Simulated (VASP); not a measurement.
# KTaO3 (Pm-3m) in VASP: notebook, part 2 of 2

VASP 6.6.1. Earlier steps stand in the parts before.

## Step 4: Single point, PBEsol (strain trig of +0.005)

INCAR

```
SYSTEM = KTaO3
PREC = Accurate
ENCUT = 520
EDIFF = 1E-7
ISMEAR = 0
SIGMA = 0.01
LREAL = .FALSE.
LASPH = .TRUE.
NELM = 80
ALGO = Normal
ISIF = 2
LWAVE = .FALSE.
LCHARG = .FALSE.
GGA = PS
NBANDS = 27
```

KPOINTS

```
regular mesh
0
G
  6 6 6
  0 0 0
```

POSCAR

```
KTaO3
1.0
    3.9841843831      0.0199209219      0.0199209219
    0.0199209219      3.9841843831      0.0199209219
    0.0199209219      0.0199209219      3.9841843831
K Ta O
1 1 3
Direct
    0.5000000000      0.5000000000      0.5000000000
    0.0000000000      0.0000000000      0.0000000000
    0.5000000000      0.0000000000      0.0000000000
    0.0000000000      0.5000000000      0.0000000000
    0.0000000000      0.0000000000      0.5000000000
```

Potentials or basis: VASP PAW PBE potentials, release 64 (K_sv, Ta_pv, O).

Started as:

```sh
$ cat potpaw_PBE.64/K_sv/POTCAR potpaw_PBE.64/Ta_pv/POTCAR potpaw_PBE.64/O/POTCAR > POTCAR
$ mpirun -np 1 vasp_std > vasp.out
```

OUTCAR:

```text
SYSTEM = KTaO3
   PREC = Accurate
   ENCUT = 520
   EDIFF = 1E-7
   ISMEAR = 0
   LREAL = .FALSE.
   LASPH = .TRUE.
   NELM = 80
   ISIF = 2
   GGA = PS

 ion  position               nearest neighbor table
   1  0.500  0.500  0.500-   3 2.80   4 2.80   3 2.80   5 2.80   4 2.80   5 2.80   3 2.83   3 2.83
                             4 2.83   5 2.83   4 2.83   5 2.83   2 3.44   2 3.44   2 3.44   2 3.44
   2  0.000  0.000  0.000-   3 1.99   4 1.99   5 1.99   5 1.99   4 1.99   3 1.99   1 3.44   1 3.44
                             1 3.44   1 3.44   1 3.44   1 3.44   1 3.48   1 3.48
   3  0.500  0.000  0.000-   2 1.99   2 1.99   1 2.80   1 2.80   1 2.83   1 2.83
   4  0.000  0.500  0.000-   2 1.99   2 1.99   1 2.80   1 2.80   1 2.83   1 2.83
   5  0.000  0.000  0.500-   2 1.99   2 1.99   1 2.80   1 2.80   1 2.83   1 2.83

  LATTYP: Found a trigonal (rhomboedric) cell.
 ALAT       =     3.9842839865
 COS(alpha) =     0.0100244988

  Lattice vectors:

 A1 = (   3.9841843831,   0.0199209219,   0.0199209219)
 A2 = (   0.0199209219,   3.9841843831,   0.0199209219)
 A3 = (   0.0199209219,   0.0199209219,   3.9841843831)

Analysis of symmetry for initial positions (statically):
=====================================================================
 Subroutine PRICEL returns:
 Original cell was already a primitive cell.

 Routine SETGRP: Setting up the symmetry group for a
 trigonal (rhombohedral) supercell.

 Subroutine GETGRP returns: Found 12 space group operations
 (whereof 12 operations were pure point group operations)
 out of a pool of 12 trial point group operations.

The static configuration has the point symmetry D_3d.

Analysis of symmetry for dynamics (positions and initial velocities):
=====================================================================
 Subroutine PRICEL returns:
 Original cell was already a primitive cell.

 Routine SETGRP: Setting up the symmetry group for a
 trigonal (rhombohedral) supercell.

 Subroutine GETGRP returns: Found 12 space group operations
 (whereof 12 operations were pure point group operations)
 out of a pool of 12 trial point group operations.

The dynamic configuration has the point symmetry D_3d.

 Subroutine INISYM returns: Found 12 space group operations
 (whereof 12 operations are pure point group operations),
 and found     1 'primitive' translations

----------------------------------------------------------------------------------------

                                     Primitive cell

  volume of cell :      63.2391

  direct lattice vectors                    reciprocal lattice vectors
     3.984184383  0.019920922  0.019920922     0.251004888 -0.001248781 -0.001248781
     0.019920922  3.984184383  0.019920922    -0.001248781  0.251004888 -0.001248781
     0.019920922  0.019920922  3.984184383    -0.001248781 -0.001248781  0.251004888

  length of vectors
     3.984283986  3.984283986  3.984283986     0.251011100  0.251011100  0.251011100

  position of ions in fractional coordinates (direct lattice)
     0.500000000  0.500000000  0.500000000
     0.000000000  0.000000000  0.000000000
     0.500000000  1.000000000  1.000000000
     1.000000000  0.500000000  1.000000000
     1.000000000  1.000000000  0.500000000

  ion indices of the primitive-cell ions
   primitive index   ion index
                 1           1
[... 27 lines left out ...]
 ===========================================

 Found     32 irreducible k-points:

 Following reciprocal coordinates:
            Coordinates               Weight
  0.000000  0.000000  0.000000      1.000000
  0.166667  0.000000  0.000000      6.000000
  0.333333  0.000000  0.000000      6.000000
  0.500000  0.000000  0.000000      3.000000
  0.166667  0.166667  0.000000      6.000000
  0.333333  0.166667  0.000000     12.000000
[... 16 lines left out ...]
  0.500000  0.500000  0.166667      6.000000
 -0.333333  0.500000  0.166667     12.000000
 [... further k-points ...]
   k-points           NKPTS =     32   k-points in BZ     NKDIM =     32   number of bands    NBANDS=     27
   number of dos      NEDOS =    301   number of ions     NIONS =      5
   total plane-waves  NPLWV =  27000
   dimension x,y,z NGX =    30 NGY =   30 NGZ =   30
   dimension x,y,z NGXF=    60 NGYF=   60 NGZF=   60
   ions per type =               1   1   3
   NGX,Y,Z   is equivalent  to a cutoff of  12.52, 12.52, 12.52 a.u.
   NGXF,Y,Z  is equivalent  to a cutoff of  25.04, 25.04, 25.04 a.u.
 SYSTEM =  KTaO3
   PREC   = accura    normal or accurate (medium, high low for compatibility)
   ISTART =      0    job   : 0-new  1-cont  2-samecut
   ICHARG =      2    charge: 1-file 2-atom 10-const
   ISPIN  =      1    spin polarized calculation?
   LNONCOLLINEAR =      F non collinear calculations
   LSORBIT =      F    spin-orbit coupling
   LASPH  =      T    aspherical Exc in radial PAW
   ENCUT  =  520.0 eV  38.22 Ry    6.18 a.u.   7.41  7.41  7.41*2*pi/ulx,y,z
   NELM   =     80;   NELMIN=  2; NELMDL= -5     # of ELM steps
   EDIFF  = 0.1E-06   stopping-criterion for ELM
   LREAL  =      F    real-space projection
   EDIFFG = 0.1E-05   stopping-criterion for IOM
   NSW    =      0    number of steps for IOM
   IBRION =     -1    ionic relax: 0-MD 1-quasi-New 2-CG
   NFREE  =      0    steps in history (QN), initial steepest desc. (CG)
   ISIF   =      2    stress and relaxation
   ISYM   =      2    0-nonsym 1-usesym 2-fastsym
   POTIM  = 0.5000    time-step for ionic-motion
   TEBEG  =    0.0;   TEEND  =   0.0 temperature during run
   PSTRESS=    0.0 pullay stress
   NELECT =      38.0000    total number of electrons
   NUPDOWN=      -1.0000    fix difference up-down
   EMIN   =  10.00;   EMAX   =-10.00  energy-range for DOS
   EFERMI =   0.00;   METHOD = LEGACY
   ISMEAR =     0;   SIGMA  =   0.01  broadening in eV -4-tet -1-fermi 0-gaus
   EFERMI_NEDOS =   21; number of points for ismear=-14 and -15
   IALGO  =     38    algorithm
   IMIX   =      4    mixing-type and parameters
     AMIX     =   0.40;   BMIX     =  1.00
     AMIX_MAG =   1.60;   BMIX_MAG =  1.00
  volume/ion in A,a.u.               =      12.65        85.35
  Fermi-wavevector in a.u.,A,eV,Ry     =   1.381468  2.610596 25.966082  1.908453
  Thomas-Fermi vector in A             =   2.506249
   LORBIT       =      0    0 simple, 1 ext, 2 COOP (PROOUT), +10 PAW based schemes
   GGA     = PS    functional components
   LHFCALC =     F    Hartree Fock is set to
   AEXX    =    0.0000 exact exchange contribution
   IVDW    =     0    specifies the selected vdW correction
   LEPSILON=     F    determine dielectric tensor
   LRPA    =     F    only Hartree local field effects (RPA)
 non-spin polarized calculation
 Gauss-broadening in eV      SIGMA  =   0.01
  energy-cutoff  :      520.00
  volume of cell :       63.24
 maximum number of plane-waves:      1743
 NGX is ok and might be reduce to    30
   NGX = 15   NGY = 15   NGZ = 15

 number of electron      37.9999976 magnetization

 Free energy of the ion-electron system (eV)
  ---------------------------------------------------
  ext. energy  EPLUGINS =         0.00000000
  ---------------------------------------------------
  free energy    TOTEN  =       -42.91317343 eV

  energy without entropy =      -42.91317343  energy(sigma->0) =      -42.91317343

 E-fermi :   1.8006     XC(G=0): -11.1561

 val. band max:        1.6907333671   @ k =   0.5000   0.5000   0.5000
 cond. band min:       3.7593682467   @ k =   0.0000   0.0000   0.0000
 fundamental gap:      2.0686348797
 Fermi energy:         1.8006322375

 k-point     1 :       0.0000    0.0000    0.0000
  band No.  band energies     occupation
      1     -32.3712      2.00000
      2     -32.3712      2.00000
      3     -32.3586      2.00000
      4     -25.4314      2.00000
      5     -15.8114      2.00000
      6     -15.0826      2.00000
[... 709 lines left out ...]
     26      12.1144      0.00000
     27      12.2503      0.00000

 [... further k-points ...]
[... 5 lines left out ...]
  --------------------------------------------------------------------------------------
  -------------------------------------------------------------------------------------
  Total        0.3664806      0.3664806      0.3664806     -0.3930549     -0.3930549     -0.3930549
  in kB        9.2848696      9.2848696      9.2848696     -9.9581345     -9.9581345     -9.9581345
  external PRESSURE =       9.2848696 kB  Pullay stress =       0.0000000 kB

 VOLUME and BASIS-vectors are now :
 -----------------------------------------------------------------------------
  energy-cutoff  :      520.00
  volume of cell :       63.24
      direct lattice vectors                 reciprocal lattice vectors
     3.984184383  0.019920922  0.019920922     0.251004888 -0.001248781 -0.001248781
     0.019920922  3.984184383  0.019920922    -0.001248781  0.251004888 -0.001248781
     0.019920922  0.019920922  3.984184383    -0.001248781 -0.001248781  0.251004888

 POSITION                                       TOTAL-FORCE (eV/Angst)
 -----------------------------------------------------------------------------------
      2.01201      2.01201      2.01201         0.000000     -0.000000      0.000000
      0.00000      0.00000      0.00000        -0.000000      0.000000      0.000000
      1.99209      0.00996      0.00996        -0.000000      0.000000      0.000000
      0.00996      1.99209      0.00996         0.000000      0.000000      0.000000
      0.00996      0.00996      1.99209        -0.000000      0.000000      0.000000
 -----------------------------------------------------------------------------------
    total drift:                                0.000000     -0.000000      0.000000

  FREE ENERGIE OF THE ION-ELECTRON SYSTEM (eV)
  ---------------------------------------------------
  free  energy   TOTEN  =       -42.9131734344 eV

  energy  without entropy=      -42.9131734344  energy(sigma->0) =      -42.91317343
```

OSZICAR:

```text
N       E                     dE             d eps       ncg     rms          rms(c)
DAV:   1     0.326104530406E+03    0.32610E+03   -0.20729E+04  1728   0.141E+03
DAV:   2    -0.310693237177E+02   -0.35717E+03   -0.34715E+03  2037   0.409E+02
DAV:   3    -0.500943749933E+02   -0.19025E+02   -0.18939E+02  2368   0.918E+01
DAV:   4    -0.507133927647E+02   -0.61902E+00   -0.61783E+00  2904   0.109E+01
DAV:   5    -0.507176000383E+02   -0.42073E-02   -0.42068E-02  2259   0.825E-01    0.341E+01
DAV:   6    -0.432058990493E+02    0.75117E+01   -0.30953E+01  2058   0.377E+01    0.135E+01
DAV:   7    -0.429968758952E+02    0.20902E+00   -0.16329E+00  2258   0.824E+00    0.934E+00
DAV:   8    -0.429310277244E+02    0.65848E-01   -0.37587E-01  2127   0.501E+00    0.264E+00
DAV:   9    -0.429147897675E+02    0.16238E-01   -0.31086E-02  2163   0.138E+00    0.376E-01
DAV:  10    -0.429132194710E+02    0.15703E-02   -0.13580E-02  2347   0.755E-01    0.850E-02
DAV:  11    -0.429131529028E+02    0.66568E-04   -0.11050E-03  2306   0.204E-01    0.271E-02
DAV:  12    -0.429131723827E+02   -0.19480E-04   -0.42716E-05  2451   0.532E-02    0.813E-03
DAV:  13    -0.429131735122E+02   -0.11296E-05   -0.46409E-06  2296   0.171E-02    0.559E-03
DAV:  14    -0.429131734344E+02    0.77836E-07   -0.82621E-07  2344   0.558E-03
   1 F= -.42913173E+02 E0= -.42913173E+02  d E =-.184055E-56
```

Wall time 33 s (1 thread of AMD EPYC 9R45 (Zen 5), shared host); peak memory 0.17 GiB.

Results:

- Free energy: -42.9132 eV
- Pressure: 0.9 GPa
- Band gap on the k mesh: 2.07 eV, indirect (least direct gap 2.67 eV)

Levels at points of the mesh, in eV from the valence-band top:
| k point | band 17 | band 18 | band 19 | band 20 | band 21 | band 22 |
| --- | --- | --- | --- | --- | --- | --- |
| (0.00, 0.00, 0.00) | -0.67 | -0.60 | -0.60 | 2.07 | 2.07 | 2.11 |
| (0.50, 0.00, 0.00) | -1.56 | -0.90 | -0.82 | 2.25 | 4.99 | 5.00 |
| (0.50, 0.50, 0.00) | -1.47 | -1.45 | -0.05 | 5.01 | 5.06 | 6.33 |
| (0.50, 0.50, 0.50) | -0.01 | 0.00 | 0.00 | 6.45 | 6.45 | 6.50 |

Caveat: the PAW data sets were made with another functional, which shifts forces and pressure a little; spin-orbit coupling is left out, which moves the levels of the heavy elements. A k mesh can miss the band edges.

## Step 5: The runs side by side

| level | cell | gap on the mesh (eV) | pressure (GPa) |
| --- | --- | --- | --- |
| PBEsol | strain hydro of +0.005 | 2.06 | -2.1 |
| r2SCAN | as given | 2.61 | 1.9 |
| PBEsol | strain trig of +0.005 | 2.07 | 0.9 |

Alike in all rows: task single point; potentials or basis VASP PAW PBE potentials, release 64 (K_sv, Ta_pv, O); no spin polarisation; k mesh 6 × 6 × 6; cutoff (eV) 520; smearing gaussian 0.01 eV.

Caveats: the PAW data sets were made with another functional, which shifts forces and pressure a little; spin-orbit coupling is left out, which moves the levels of the heavy elements.

Absolute energies hang on the potentials; compare differences alone.
